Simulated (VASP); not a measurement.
Here is a VASP 6.6.1 calculation.

Contents of INCAR:

```
PREC = Accurate
ENCUT = 520
EDIFF = 1E-8
ISMEAR = -1
SIGMA = 0.01
LREAL = Auto
LASPH = True
NELM = 100
ALGO = Fast
ISIF = 2
LWAVE = False
LCHARG = False
GGA = PE
LEFG = True
NELECT = 192.0
NBANDS = 114
```

File KPOINTS:

```
regular mesh
0
Gamma
  3 3 3
```

The input POSCAR:

```
Ca8SF15
1.0
    0.0000000000      5.5160519364      5.5160519364
    5.5160519364      0.0000000000      5.5160519364
    5.5160519364      5.5160519364      0.0000000000
Ca S F
8 1 15
Direct
    0.0000000000      0.0000000000      0.0000000000
    0.0000000000      0.0000000000      0.5000000000
    0.0000000000      0.5000000000      0.0000000000
    0.0000000000      0.5000000000      0.5000000000
    0.5000000000      0.0000000000      0.0000000000
    0.5000000000      0.0000000000      0.5000000000
    0.5000000000      0.5000000000      0.0000000000
    0.5000000000      0.5000000000      0.5000000000
    0.3750000000      0.3750000000      0.3750000000
    0.3750000000      0.3750000000      0.8750000000
    0.3750000000      0.8750000000      0.3750000000
    0.3750000000      0.8750000000      0.8750000000
    0.8750000000      0.3750000000      0.3750000000
    0.8750000000      0.3750000000      0.8750000000
    0.8750000000      0.8750000000      0.3750000000
    0.8750000000      0.8750000000      0.8750000000
    0.1250000000      0.1250000000      0.1250000000
    0.1250000000      0.1250000000      0.6250000000
    0.1250000000      0.6250000000      0.1250000000
    0.1250000000      0.6250000000      0.6250000000
    0.6250000000      0.1250000000      0.1250000000
    0.6250000000      0.1250000000      0.6250000000
    0.6250000000      0.6250000000      0.1250000000
    0.6250000000      0.6250000000      0.6250000000
```

Potentials or basis: VASP PAW PBE potentials, release 64 (Ca_sv, S, F).

The run is started by

```bash
$ cat potpaw_PBE.64/Ca_sv/POTCAR potpaw_PBE.64/S/POTCAR potpaw_PBE.64/F/POTCAR > POTCAR
$ mpirun -np 1 vasp_std > vasp.out
```

Question: Estimate the largest force.

Answer: 1.682 eV/Å.

Question: What does it give for the band gap on the k mesh?

Answer: 4.20 eV, direct.

Forces on the atoms (eV/Å):
```
Ca  -0.004 -0.004 -0.004
Ca   0.004  0.004 -0.004
Ca   0.004 -0.004  0.004
Ca   0.971 -0.971 -0.971
Ca  -0.004  0.004  0.004
Ca  -0.971  0.971 -0.971
Ca  -0.971 -0.971  0.971
Ca   0.971  0.971  0.971
S    0.000  0.000  0.000
F    0.000  0.000 -0.175
F    0.000 -0.175  0.000
F    0.175  0.000  0.000
F   -0.175  0.000  0.000
F    0.000  0.175  0.000
F    0.000  0.000  0.175
F    0.000  0.000  0.000
F    0.000  0.000  0.000
F    0.000  0.000 -1.224
F    0.000 -1.224  0.000
F    1.224  0.000  0.000
F   -1.224  0.000  0.000
F    0.000  1.224  0.000
F    0.000  0.000  1.224
F    0.000  0.000  0.000
```

Caveat: the cell carries a net charge on a neutralising background, which shifts energy and pressure; the cell is charged against a uniform background, so pressure and absolute levels hang on convention. As with any semilocal functional, this PBE gap is likely too small.

Cost: the VASP run behind this (24 atoms in its input) took 23 min (wall time) on one MPI rank of Intel Xeon Platinum 8259CL (Skylake/Cascade Lake). The host was shared, so the time is rough.
